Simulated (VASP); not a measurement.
# InRh (Pmmm) in VASP: notebook, part 2 of 2

VASP 6.6.1.

## (4) Single point, PBEsol (strain +0.0525 x Voigt [1, -1, 0, 0, 0, 0])

File INCAR:

```
PREC = Accurate ; ENCUT = 520
EDIFF = 1E-7 ; ISMEAR = 0
SIGMA = 0.15 ; LREAL = False
LASPH = True ; NELM = 60
ALGO = Fast ; ISIF = 2
LWAVE = False ; LCHARG = False
GGA = PS ; NBANDS = 21
```

File KPOINTS:

```
Automatic mesh
0
Gamma
  16 16 16
```

File POSCAR:

```
InRh
1.0
    3.3637900000      0.0000000000      0.0000000000
    0.0000000000      3.0282100000      0.0000000000
    0.0000000000      0.0000000000      3.1960000000
In Rh
1 1
Direct
    0.5000000000      0.5000000000      0.5000000000
    0.0000000000      0.0000000000      0.0000000000
```

Potentials or basis: VASP PAW PBE potentials, release 64 (In_d, Rh_pv).

Run with:

```console
cat potpaw_PBE.64/In_d/POTCAR potpaw_PBE.64/Rh_pv/POTCAR > POTCAR
mpirun -np 1 vasp_std > vasp.out
```

OUTCAR:

```text
PREC = Accurate
   ENCUT = 520
   EDIFF = 1E-7
   ISMEAR = 0
   LREAL = False
   LASPH = True
   NELM = 60
   ISIF = 2
   GGA = PS

 ion  position               nearest neighbor table
   1  0.500  0.500  0.500-   2 2.77   2 2.77   2 2.77   2 2.77   2 2.77   2 2.77   2 2.77   2 2.77

   2  0.000  0.000  0.000-   1 2.77   1 2.77   1 2.77   1 2.77   1 2.77   1 2.77   1 2.77   1 2.77

  LATTYP: Found a simple orthorhombic cell.
 ALAT       =     3.0282100000
 B/A-ratio  =     1.0554089710
 C/A-ratio  =     1.1108179420

  Lattice vectors:

 A1 = (   0.0000000000,   3.0282100000,   0.0000000000)
 A2 = (   0.0000000000,   0.0000000000,   3.1960000000)
 A3 = (   3.3637900000,   0.0000000000,   0.0000000000)

Analysis of symmetry for initial positions (statically):
=====================================================================
 Subroutine PRICEL returns:
 Original cell was already a primitive cell.

 Routine SETGRP: Setting up the symmetry group for a
 simple orthorhombic supercell.

 Subroutine GETGRP returns: Found  8 space group operations
 (whereof  8 operations were pure point group operations)
 out of a pool of  8 trial point group operations.

The static configuration has the point symmetry D_2h.

Analysis of symmetry for dynamics (positions and initial velocities):
=====================================================================
 Subroutine PRICEL returns:
 Original cell was already a primitive cell.

 Routine SETGRP: Setting up the symmetry group for a
 simple orthorhombic supercell.

 Subroutine GETGRP returns: Found  8 space group operations
 (whereof  8 operations were pure point group operations)
 out of a pool of  8 trial point group operations.

The dynamic configuration has the point symmetry D_2h.

 Subroutine INISYM returns: Found  8 space group operations
 (whereof  8 operations are pure point group operations),
 and found     1 'primitive' translations

----------------------------------------------------------------------------------------

                                     Primitive cell

  volume of cell :      32.5553

  direct lattice vectors                    reciprocal lattice vectors
     3.363790000  0.000000000  0.000000000     0.297283719  0.000000000  0.000000000
     0.000000000  3.028210000  0.000000000     0.000000000  0.330228089  0.000000000
     0.000000000  0.000000000  3.196000000     0.000000000  0.000000000  0.312891114

  length of vectors
     3.363790000  3.028210000  3.196000000     0.297283719  0.330228089  0.312891114

  position of ions in fractional coordinates (direct lattice)
     0.500000000  0.500000000  0.500000000
     0.000000000  0.000000000  0.000000000

  ion indices of the primitive-cell ions
   primitive index   ion index
                 1           1
                 2           2

----------------------------------------------------------------------------------------

 KPOINTS: Automatic mesh

Automatic generation of k-mesh.
 Grid dimensions read from file:
 generate k-points for:   16   16   16

 Generating k-lattice:

  Cartesian coordinates                     Fractional coordinates (reciprocal lattice)
     0.018580232  0.000000000  0.000000000     0.062500000  0.000000000  0.000000000
     0.000000000  0.020639256  0.000000000     0.000000000  0.062500000  0.000000000
     0.000000000  0.000000000  0.019555695     0.000000000  0.000000000  0.062500000

  Length of vectors
     0.018580232  0.020639256  0.019555695

  Shift w.r.t. Gamma in fractional coordinates (k-lattice)
     0.000000000  0.000000000  0.000000000

 Subroutine IBZKPT returns following result:
 ===========================================

 Found    729 irreducible k-points:

 Following reciprocal coordinates:
            Coordinates               Weight
  0.000000  0.000000  0.000000      1.000000
  0.062500  0.000000  0.000000      2.000000
  0.125000  0.000000  0.000000      2.000000
  0.187500  0.000000  0.000000      2.000000
  0.250000  0.000000  0.000000      2.000000
  0.312500  0.000000  0.000000      2.000000
[... 16 lines left out ...]
  0.250000  0.125000  0.000000      4.000000
  0.312500  0.125000  0.000000      4.000000
 [... further k-points ...]
   k-points           NKPTS =    729   k-points in BZ     NKDIM =    729   number of bands    NBANDS=     21
   number of dos      NEDOS =    301   number of ions     NIONS =      2
   total plane-waves  NPLWV =  16128
   dimension x,y,z NGX =    28 NGY =   24 NGZ =   24
   dimension x,y,z NGXF=    56 NGYF=   48 NGZF=   48
   ions per type =               1   1
   NGX,Y,Z   is equivalent  to a cutoff of  13.84, 13.18, 12.48 a.u.
   NGXF,Y,Z  is equivalent  to a cutoff of  27.68, 26.35, 24.97 a.u.
 SYSTEM =  unknown system
   PREC   = accura    normal or accurate (medium, high low for compatibility)
   ISTART =      0    job   : 0-new  1-cont  2-samecut
   ICHARG =      2    charge: 1-file 2-atom 10-const
   ISPIN  =      1    spin polarized calculation?
   LNONCOLLINEAR =      F non collinear calculations
   LSORBIT =      F    spin-orbit coupling
   LASPH  =      T    aspherical Exc in radial PAW
   ENCUT  =  520.0 eV  38.22 Ry    6.18 a.u.   6.25  5.63  5.94*2*pi/ulx,y,z
   NELM   =     60;   NELMIN=  2; NELMDL= -5     # of ELM steps
   EDIFF  = 0.1E-06   stopping-criterion for ELM
   LREAL  =      F    real-space projection
   EDIFFG = 0.1E-05   stopping-criterion for IOM
   NSW    =      0    number of steps for IOM
   IBRION =     -1    ionic relax: 0-MD 1-quasi-New 2-CG
   NFREE  =      0    steps in history (QN), initial steepest desc. (CG)
   ISIF   =      2    stress and relaxation
   ISYM   =      2    0-nonsym 1-usesym 2-fastsym
   POTIM  = 0.5000    time-step for ionic-motion
   TEBEG  =    0.0;   TEEND  =   0.0 temperature during run
   PSTRESS=    0.0 pullay stress
   NELECT =      28.0000    total number of electrons
   NUPDOWN=      -1.0000    fix difference up-down
   EMIN   =  10.00;   EMAX   =-10.00  energy-range for DOS
   EFERMI =   0.00;   METHOD = LEGACY
   ISMEAR =     0;   SIGMA  =   0.15  broadening in eV -4-tet -1-fermi 0-gaus
   EFERMI_NEDOS =   21; number of points for ismear=-14 and -15
   IALGO  =     68    algorithm
   IMIX   =      4    mixing-type and parameters
     AMIX     =   0.40;   BMIX     =  1.00
     AMIX_MAG =   1.60;   BMIX_MAG =  1.00
  volume/ion in A,a.u.               =      16.28       109.85
  Fermi-wavevector in a.u.,A,eV,Ry     =   1.556875  2.942066 32.978597  2.423858
  Thomas-Fermi vector in A             =   2.660607
   LORBIT       =      0    0 simple, 1 ext, 2 COOP (PROOUT), +10 PAW based schemes
   GGA     = PS    functional components
   LHFCALC =     F    Hartree Fock is set to
   AEXX    =    0.0000 exact exchange contribution
   IVDW    =     0    specifies the selected vdW correction
   LEPSILON=     F    determine dielectric tensor
   LRPA    =     F    only Hartree local field effects (RPA)
 non-spin polarized calculation
 RMM-DIIS sequential band-by-band and
 Gauss-broadening in eV      SIGMA  =   0.15
  energy-cutoff  :      520.00
  volume of cell :       32.56
 maximum number of plane-waves:       892
 NGX is ok and might be reduce to    28
   NGX = 13   NGY = 11   NGZ = 11

 number of electron      28.0000003 magnetization

 Free energy of the ion-electron system (eV)
  ---------------------------------------------------
  ext. energy  EPLUGINS =         0.00000000
  ---------------------------------------------------
  free energy    TOTEN  =       -11.96605974 eV

  energy without entropy =      -11.95799969  energy(sigma->0) =      -11.96202971

 E-fermi :  11.3402     XC(G=0): -12.9800

 val. band max:       11.3392833502   @ k =   0.0625   0.5000   0.4375
 cond. band min:      11.3452342082   @ k =   0.3750   0.0000   0.1875
 fundamental gap:      0.0059508580
 Fermi energy:        11.3401843037

 k-point     1 :       0.0000    0.0000    0.0000
  band No.  band energies     occupation
      1     -34.6054      2.00000
      2     -34.5869      2.00000
      3     -34.5242      2.00000
      4      -3.5744      2.00000
      5      -3.3922      2.00000
      6      -2.9826      2.00000
[... 13 lines left out ...]
     20      24.5325      0.00000
     21      26.6629      0.00000

 k-point     2 :       0.0625    0.0000    0.0000
  band No.  band energies     occupation
      1     -34.6053      2.00000
      2     -34.5884      2.00000
      3     -34.5241      2.00000
      4      -3.5715      2.00000
      5      -3.3813      2.00000
      6      -2.9846      2.00000
[... 520 lines left out ...]
 k-point    24 :       0.3125    0.1250    0.0000
  band No.  band energies     occupation
      1     -34.6121      2.00000
      2     -34.6023      2.00000
      3     -34.5402      2.00000
      4      -3.4477      2.00000
      5      -3.1611      2.00000
      6      -3.0308      2.00000
[... 13 lines left out ...]
     20      25.5001      0.00000
     21      26.0221      0.00000

 [... further k-points ...]
[... 5 lines left out ...]
  --------------------------------------------------------------------------------------
  -------------------------------------------------------------------------------------
  Total       -0.2548242      0.8488314     -0.7731875      0.0000000      0.0000000      0.0000000
  in kB      -12.5409246     41.7744148    -38.0516733      0.0000000      0.0000000      0.0000000
  external PRESSURE =      -2.9393944 kB  Pullay stress =       0.0000000 kB

 VOLUME and BASIS-vectors are now :
 -----------------------------------------------------------------------------
  energy-cutoff  :      520.00
  volume of cell :       32.56
      direct lattice vectors                 reciprocal lattice vectors
     3.363790000  0.000000000  0.000000000     0.297283719  0.000000000  0.000000000
     0.000000000  3.028210000  0.000000000     0.000000000  0.330228089  0.000000000
     0.000000000  0.000000000  3.196000000     0.000000000  0.000000000  0.312891114

 POSITION                                       TOTAL-FORCE (eV/Angst)
 -----------------------------------------------------------------------------------
      1.68189      1.51411      1.59800         0.000000      0.000000      0.000000
      0.00000      0.00000      0.00000         0.000000      0.000000      0.000000
 -----------------------------------------------------------------------------------
    total drift:                                0.000000      0.000000      0.000000

  FREE ENERGIE OF THE ION-ELECTRON SYSTEM (eV)
  ---------------------------------------------------
  free  energy   TOTEN  =       -11.9660597414 eV

  energy  without entropy=      -11.9579996882  energy(sigma->0) =      -11.96202971
```

It took 15 min on 1 thread of Intel Xeon 8259CL, shared host; peak memory 0.56 GiB.

Results:

* Free energy: -11.9661 eV
* Pressure: -0.3 GPa
* Band gap on the k mesh: zero (bands 14 and 15 overlap by 2.19 eV)

Caveat: the cell differs from its parent crystal (strain +0.0525 x Voigt [1, -1, 0, 0, 0, 0]); the stress differs along the axes, from -4 to 4 GPa; the PAW data sets were made with another functional, which shifts forces and pressure a little; spin-orbit coupling is left out, which moves the levels of the heavy elements.

## (5) The runs side by side

```csv
cell,further INCAR settings,gap on the mesh (eV),pressure (GPa)
"a = 3.004, b = 3.388, c = 3.196 Å, 2 atoms",ALGO = Fast; EDIFF = 1e-06; NBANDS = 21,none,0.0
"a = 3.340, b = 3.052, c = 3.196 Å, 2 atoms",ALGO = Fast; EDIFF = 1e-06; NBANDS = 21,none,-0.2
"a = 3.364, b = 3.028, c = 3.196 Å, 2 atoms",ALGO = Fast; EDIFF = 1e-07; NBANDS = 21,none,-0.3
```

Alike in all rows: task single point; level PBEsol; potentials or basis VASP PAW PBE potentials, release 64 (In_d, Rh_pv); no spin polarisation; k mesh 16 × 16 × 16; cutoff (eV) 520; smearing gaussian 0.15 eV.

Caveats: the PAW data sets were made with another functional, which shifts forces and pressure a little; spin-orbit coupling is left out, which moves the levels of the heavy elements; the stress differs along the axes, from -4 to 6 GPa (at least some runs); the stress differs along the axes, from -3 to 3 GPa (at least some runs); the stress differs along the axes, from -4 to 4 GPa (at least some runs).

Absolute energies hang on the potentials; compare differences alone.
